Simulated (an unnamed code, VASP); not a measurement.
# Cross-check of SnO2 between VASP and the unnamed code

Aim: how closely do two programs agree when they are given the same cell, functional and k mesh? The cell is taken from a series of runs on this material, whose earlier steps may have relaxed, scaled, displaced or heated it; both programs get it as it stands.

Program: the unnamed code. Level of theory: plane waves, with VASP 6.6.1 beside it; PBEsol. Results are calculated unless marked as measured.

## (1) Starting point

It takes space group P6_3/mmc (No. 194, hexagonal). The conventional cell has a = 3.191 Å, b = 3.191 Å, c = 12.585 Å, α = 90.00°, β = 90.00°, γ = 120.00°. Sn has 6 O at 2.10 Å nearest. Nearest to O lie 3 Sn at 2.10 Å. Farther neighbours and most contacts between anions are not listed.

Coordinates:

```
Sn O
1.0
     3.19142    0.00000    0.00000
    -1.59571    2.76385    0.00000
     0.00000    0.00000   12.58467
Sn O
2 4
Direct
  0.00000 0.00000 0.50000
  0.00000 0.00000 0.00000
  0.66667 0.33333 0.42011
  0.66667 0.33333 0.07989
  0.33333 0.66667 0.57989
  0.33333 0.66667 0.92011
```

## (2) VASP: zone-centre phonons, PBEsol

Second derivatives magnify differences that forces hide, and they need a tight electronic threshold.

Lines of VASP's logs that name or quote its potential files are left out.

INCAR

```
SYSTEM = SnO2
PREC = Accurate
ENCUT = 600
EDIFF = 1E-08
NELM = 120
ISMEAR = 0
SIGMA = 0.01
LREAL = .FALSE.
ALGO = Normal
GGA = PS
NBANDS = 32
LORBIT = 11
LWAVE = .FALSE.
LCHARG = .FALSE.
ISIF = 2
IBRION = 8
LEPSILON = .TRUE.
LASPH = .TRUE.
GGA_COMPAT = .FALSE.
EFERMI = MIDGAP
KPAR = 2
```

POSCAR

```
SnO2
1.0
    3.1914188699      0.0000000000      0.0000000000
   -1.5957094350      2.7638498155      0.0000000000
    0.0000000000      0.0000000000     12.5846724501
Sn O
2 4
Direct
    0.0000000000      0.0000000000      0.5000000000
    0.0000000000      0.0000000000      0.0000000000
    0.6666666667      0.3333333333      0.4201144334
    0.6666666667      0.3333333333      0.0798855666
    0.3333333333      0.6666666667      0.5798855666
    0.3333333333      0.6666666667      0.9201144334
```

KPOINTS

```
Automatic mesh
0
Gamma
9 9 2
0 0 0
```

PAW data sets: Sn_d and O (PBE family, release 64).

Run with:

```
$ mpirun -np 2 vasp_std
```

Numbers of over 12 decimals in the logs are rounded to 6 here.

The log of the run:

```text
[banner, memory and clock lines left out]
running    2 mpi-ranks, on    1 nodes
 distrk:  each k-point on    1 cores,    2 groups
 distr:  one band on    1 cores,    1 groups

 POSCAR found type information on POSCAR SnO
 POSCAR found :  2 types and       6 ions
|                                                                             |
|               ----> ADVICE to this user running VASP <----                  |
|                                                                             |
|     You enforced a specific xc type in the INCAR file but a different       |
|     [... a line on the potential file left out ...]
|     I HOPE YOU KNOW WHAT YOU ARE DOING!                                     |
|                                                                             |

 LDA part: xc-table for (Slater+PW92), standard interpolation
 POSCAR, INCAR and KPOINTS ok, starting setup
 FFT: planning ... GRIDC
 FFT: planning ... GRID_SOFT
 FFT: planning ... GRID
 WAVECAR not read
 entering main loop
       N       E                     dE             d eps       ncg     rms          rms(c)
DAV:   1     0.688192276985E+03    0.68819E+03   -0.27931E+04  1640   0.240E+03
DAV:   2     0.668491396537E+02   -0.62134E+03   -0.59489E+03  1816   0.672E+02
DAV:   3    -0.382976957422E+02   -0.10515E+03   -0.10291E+03  1888   0.228E+02
DAV:   4    -0.437114373224E+02   -0.54137E+01   -0.53975E+01  1784   0.594E+01
DAV:   5    -0.438832696739E+02   -0.17183E+00   -0.17177E+00  1976   0.104E+01    0.143E+01
DAV:   6    -0.385758690157E+02    0.53074E+01   -0.20387E+01  2296   0.674E+01    0.589E+00
DAV:   7    -0.386270927391E+02   -0.51224E-01   -0.19043E+00  1712   0.817E+00    0.324E+00
DAV:   8    -0.385814178640E+02    0.45675E-01   -0.25985E-01  2328   0.463E+00    0.809E-01
DAV:   9    -0.385704262167E+02    0.10992E-01   -0.59897E-02  2424   0.344E+00    0.141E-01
DAV:  10    -0.385719605230E+02   -0.15343E-02   -0.67526E-03  2080   0.892E-01    0.743E-02
DAV:  11    -0.385721167388E+02   -0.15622E-03   -0.75040E-04  2304   0.313E-01    0.213E-02
DAV:  12    -0.385721491325E+02   -0.32394E-04   -0.72295E-05  1776   0.573E-02    0.189E-02
DAV:  13    -0.385721479543E+02    0.11782E-05   -0.28384E-05  2176   0.663E-02    0.242E-03
DAV:  14    -0.385721478627E+02    0.91632E-07   -0.28093E-06  1784   0.115E-02    0.358E-03
DAV:  15    -0.385721480495E+02   -0.18686E-06   -0.18249E-07  2072   0.333E-03    0.188E-03
DAV:  16    -0.385721481085E+02   -0.58947E-07   -0.14447E-07  1832   0.441E-03    0.205E-04
DAV:  17    -0.385721481582E+02   -0.49683E-07   -0.15912E-08  1336   0.885E-04    0.233E-04
DAV:  18    -0.385721481509E+02    0.72332E-08   -0.16284E-09  1024   0.464E-04
   1 F= -.38572148E+02 E0= -.38572148E+02  d E =0.000000E+00
 Linear response reoptimize wavefunctions to high precision
DAV:   1    -0.385721481459E+02    0.50231E-08   -0.46849E-10  1016   0.193E-04
DAV:   2    -0.385721481460E+02   -0.11369E-09   -0.97827E-11   952   0.996E-05
DAV:   3    -0.385721481460E+02    0.36380E-11   -0.35213E-11   912   0.513E-05
 Linear response G [H, r] |phi>, progress :
  Direction:   1
       N       E                     dE             d eps       ncg     rms
RMM:   1    -0.121193432434E+03   -0.12119E+03    0.17702E+03  2103   0.350E+02
RMM:   2    -0.156594687073E+03   -0.35401E+02   -0.93069E+01  2742   0.695E+01
RMM:   3    -0.158789485358E+03   -0.21948E+01   -0.58474E+00  2914   0.163E+01
RMM:   4    -0.159066109066E+03   -0.27662E+00   -0.62364E-01  3077   0.446E+00
RMM:   5    -0.159075124766E+03   -0.90157E-02   -0.47254E-02  3072   0.135E+00
RMM:   6    -0.159077847048E+03   -0.27223E-02   -0.10546E-02  3151   0.444E-01
RMM:   7    -0.159078108774E+03   -0.26173E-03   -0.21430E-03  3195   0.143E-01
RMM:   8    -0.159078127947E+03   -0.19173E-04   -0.65501E-05  3244   0.444E-02
RMM:   9    -0.159078125714E+03    0.22325E-05    0.35184E-04  3382   0.170E-02
RMM:  10    -0.159078122111E+03    0.36035E-05    0.42862E-04  3435   0.863E-03
RMM:  11    -0.159078122616E+03   -0.50485E-06    0.33165E-04  3406   0.584E-03
RMM:  12    -0.159078121615E+03    0.10012E-05    0.37003E-04  3280   0.494E-03
RMM:  13    -0.159078122471E+03   -0.85613E-06    0.30518E-04  3079   0.470E-03
RMM:  14    -0.159078120971E+03    0.14992E-05    0.49037E-04  2769   0.456E-03
RMM:  15    -0.159078122048E+03   -0.10769E-05    0.28487E-04  2498   0.455E-03
 Linear response G [H, r] |phi>, progress :
  Direction:   2
       N       E                     dE             d eps       ncg     rms
RMM:   1    -0.128238277023E+03   -0.12824E+03    0.16506E+03  2164   0.345E+02
RMM:   2    -0.168527899493E+03   -0.40290E+02   -0.10871E+02  2757   0.658E+01
RMM:   3    -0.169764144420E+03   -0.12362E+01   -0.60259E+00  2948   0.142E+01
RMM:   4    -0.169857554030E+03   -0.93410E-01   -0.57627E-01  3057   0.402E+00
[...]
RMM:   9    -0.823012068140E+00   -0.42987E-04   -0.11467E-05  6374   0.294E-03    0.366E-04
RMM:  10    -0.823021769733E+00   -0.97016E-05   -0.15190E-06  6194   0.114E-03    0.142E-04
RMM:  11    -0.823023689232E+00   -0.19195E-05   -0.12373E-06  6066   0.453E-04    0.645E-05
RMM:  12    -0.823023735746E+00   -0.46514E-07   -0.27564E-07  5359   0.204E-04    0.102E-05
RMM:  13    -0.823024313155E+00   -0.57741E-06   -0.39402E-08  3744   0.121E-04    0.101E-05
[...]
RMM:   9    -0.205518825382E+00   -0.24467E-07   -0.27804E-07  6471   0.573E-04    0.337E-05
RMM:  10    -0.205518899825E+00   -0.74443E-07   -0.63514E-08  6715   0.307E-04    0.136E-05
RMM:  11    -0.205518832182E+00    0.67643E-07   -0.66061E-09  6796   0.186E-04    0.331E-06
RMM:  12    -0.205518804196E+00    0.27986E-07   -0.11863E-08  6519   0.128E-04    0.213E-06
RMM:  13    -0.205518796682E+00    0.75138E-08    0.73747E-10  6262   0.949E-05    0.144E-06
 first order change of Fermi-energy   0.21187E-04
 force on displaced ion       1 direction 1 : -15.170   0.000   0.000
 Born effective charge ion    1 direction 1 :   4.438   0.000   0.000
 Linear response progress:
  Degree of freedom:   2/  4
       N       E                     dE             d eps       ncg     rms          rms(c)
RMM:   1    -0.238430626486E+00   -0.23843E+00    0.22760E+00  2086   0.152E+01
RMM:   2    -0.243149683222E+00   -0.47191E-02   -0.24807E-02  2679   0.100E+00    0.135E-01
RMM:   3    -0.241449135584E+00    0.17005E-02   -0.21877E-03  2862   0.283E-01    0.877E-02
RMM:   4    -0.239604233096E+00    0.18449E-02   -0.13072E-03  2876   0.191E-01    0.262E-02
RMM:   5    -0.239434020691E+00    0.17021E-03   -0.14547E-04  3001   0.527E-02    0.158E-02
RMM:   6    -0.239462539605E+00   -0.28519E-04   -0.16273E-05  2798   0.213E-02    0.770E-03
RMM:   7    -0.239521187059E+00   -0.58647E-04   -0.50493E-06  2876   0.122E-02    0.281E-03
RMM:   8    -0.239531919703E+00   -0.10733E-04   -0.34177E-06  2976   0.956E-03    0.213E-03
RMM:   9    -0.239539068028E+00   -0.71483E-05    0.21357E-06  2843   0.270E-03    0.682E-04
RMM:  10    -0.239540149800E+00   -0.10818E-05    0.37601E-06  2983   0.110E-03    0.318E-04
RMM:  11    -0.239540410378E+00   -0.26058E-06    0.12190E-06  2897   0.634E-04    0.800E-05
RMM:  12    -0.239540061436E+00    0.34894E-06    0.16562E-06  3005   0.256E-04    0.452E-05
RMM:  13    -0.239540076501E+00   -0.15065E-07    0.76561E-07  3110   0.104E-04    0.890E-06
RMM:  14    -0.239540235688E+00   -0.15919E-06   -0.15954E-07  3184   0.604E-05    0.816E-06
RMM:  15    -0.239540441093E+00   -0.20541E-06   -0.26277E-06  3114   0.462E-05    0.116E-06
RMM:  16    -0.239540453175E+00   -0.12082E-07   -0.27108E-06  2835   0.380E-05    0.431E-07
RMM:  17    -0.239540488792E+00   -0.35617E-07   -0.30062E-06  2132   0.359E-05    0.894E-08
 first order change of Fermi-energy  -0.34342E-04
 force on displaced ion       1 direction 3 :   0.000  -0.000 -25.384
 Born effective charge ion    1 direction 3 :   0.000   0.000   1.413
 Linear response progress:
  Degree of freedom:   3/  4
       N       E                     dE             d eps       ncg     rms          rms(c)
RMM:   1    -0.369908540991E+00   -0.36991E+00    0.22214E-01 10739   0.323E+00
RMM:   2    -0.354469862429E+00    0.15439E-01   -0.11933E-02  8294   0.892E-01    0.154E-01
RMM:   3    -0.356390105662E+00   -0.19202E-02   -0.17501E-03  9600   0.241E-01    0.830E-02
RMM:   4    -0.357913091326E+00   -0.15230E-02   -0.53149E-04  9286   0.121E-01    0.167E-02
RMM:   5    -0.357919043143E+00   -0.59518E-05   -0.38010E-05  9962   0.258E-02    0.845E-03
RMM:   6    -0.357833272219E+00    0.85771E-04   -0.89475E-07  9701   0.100E-02    0.131E-03
RMM:   7    -0.357856473177E+00   -0.23201E-04    0.41291E-06 10019   0.302E-03    0.647E-04
RMM:   8    -0.357853106792E+00    0.33664E-05   -0.16934E-07 10186   0.112E-03    0.134E-04
RMM:   9    -0.357852942817E+00    0.16397E-06    0.47689E-06 10718   0.386E-04    0.652E-05
RMM:  10    -0.357853822174E+00   -0.87936E-06    0.56017E-07 10183   0.164E-04    0.114E-05
RMM:  11    -0.357853909794E+00   -0.87620E-07    0.47787E-07 10979   0.724E-05    0.409E-06
RMM:  12    -0.357853955826E+00   -0.46032E-07    0.81920E-07 10109   0.449E-05    0.151E-06
RMM:  13    -0.357853959624E+00   -0.37979E-08    0.81298E-07 10102   0.347E-05    0.570E-07
RMM:  14    -0.357853955924E+00    0.36993E-08    0.76440E-07  6845   0.310E-05    0.245E-07
RMM:  15    -0.357853956063E+00   -0.13815E-09    0.76028E-07  4887   0.299E-05    0.995E-08
 first order change of Fermi-energy  -0.56706E-04
 force on displaced ion       3 direction 1 :  -9.775   0.000   0.000
 Born effective charge ion    3 direction 1 :  -2.219  -0.000   0.000
 Linear response progress:
  Degree of freedom:   4/  4
       N       E                     dE             d eps       ncg     rms          rms(c)
RMM:   1    -0.403982994298E+00   -0.40398E+00    0.20932E-01  3094   0.325E+00
RMM:   2    -0.390271763750E+00    0.13711E-01   -0.10548E-02  2484   0.878E-01    0.192E-01
RMM:   3    -0.391677795699E+00   -0.14060E-02   -0.23463E-03  2706   0.294E-01    0.829E-02
RMM:   4    -0.392374085228E+00   -0.69629E-03   -0.70446E-04  2628   0.111E-01    0.389E-02
RMM:   5    -0.392734896320E+00   -0.36081E-03   -0.62744E-05  2839   0.701E-02    0.108E-02
RMM:   6    -0.392738245499E+00   -0.33492E-05   -0.41460E-05  2903   0.184E-02    0.698E-03
RMM:   7    -0.392602782035E+00    0.13546E-03   -0.11733E-05  2596   0.120E-02    0.208E-03
RMM:   8    -0.392601788685E+00    0.99335E-06   -0.96910E-06  2774   0.447E-03    0.167E-03
RMM:   9    -0.392589374603E+00    0.12414E-04   -0.38083E-06  2748   0.424E-03    0.527E-04
RMM:  10    -0.392582259356E+00    0.71152E-05   -0.29213E-06  2947   0.164E-03    0.399E-04
RMM:  11    -0.392576642858E+00    0.56165E-05   -0.19869E-06  2743   0.106E-03    0.225E-04
RMM:  12    -0.392574877128E+00    0.17657E-05   -0.33902E-06  2831   0.663E-04    0.192E-04
RMM:  13    -0.392574503595E+00    0.37353E-06   -0.33934E-06  2792   0.486E-04    0.541E-05
RMM:  14    -0.392573947597E+00    0.55600E-06   -0.11230E-06  2939   0.202E-04    0.398E-05
RMM:  15    -0.392573868316E+00    0.79281E-07    0.59944E-07  2789   0.125E-04    0.902E-06
RMM:  16    -0.392573775439E+00    0.92877E-07   -0.23424E-07  3036   0.636E-05    0.467E-06
RMM:  17    -0.392573780515E+00   -0.50759E-08   -0.15355E-07  3013   0.444E-05    0.170E-06
RMM:  18    -0.392573785431E+00   -0.49154E-08   -0.16845E-07  3139   0.348E-05    0.673E-07
RMM:  19    -0.392573785812E+00   -0.38136E-09   -0.17080E-07  2549   0.321E-05    0.168E-07
RMM:  20    -0.392573783902E+00    0.19096E-08   -0.13832E-07  1846   0.314E-05    0.932E-08
 first order change of Fermi-energy   0.51880E+00
 force on displaced ion       3 direction 3 :  -0.000  -0.000 -13.410
 Born effective charge ion    3 direction 3 :   0.000   0.000  -0.707
 Born effective charges drift removed
 Linear response finished
```

[end of part 1 of 3]

[Lines on the potential files, build, host, timing and source positions are cut from VASP's logs without a mark.]

[Logs are printed without paths, hosts, clocks, repeated set-up lines and the standing remarks that a program may print on its own settings, such as how far it seeks lower states.]

[Hosts, paths, dates, database ids (printed as entryN), source tags and the programs' standing remarks are cut or masked in the printed files.]

[VASP runs that did not converge can be left out without a line of their own.]
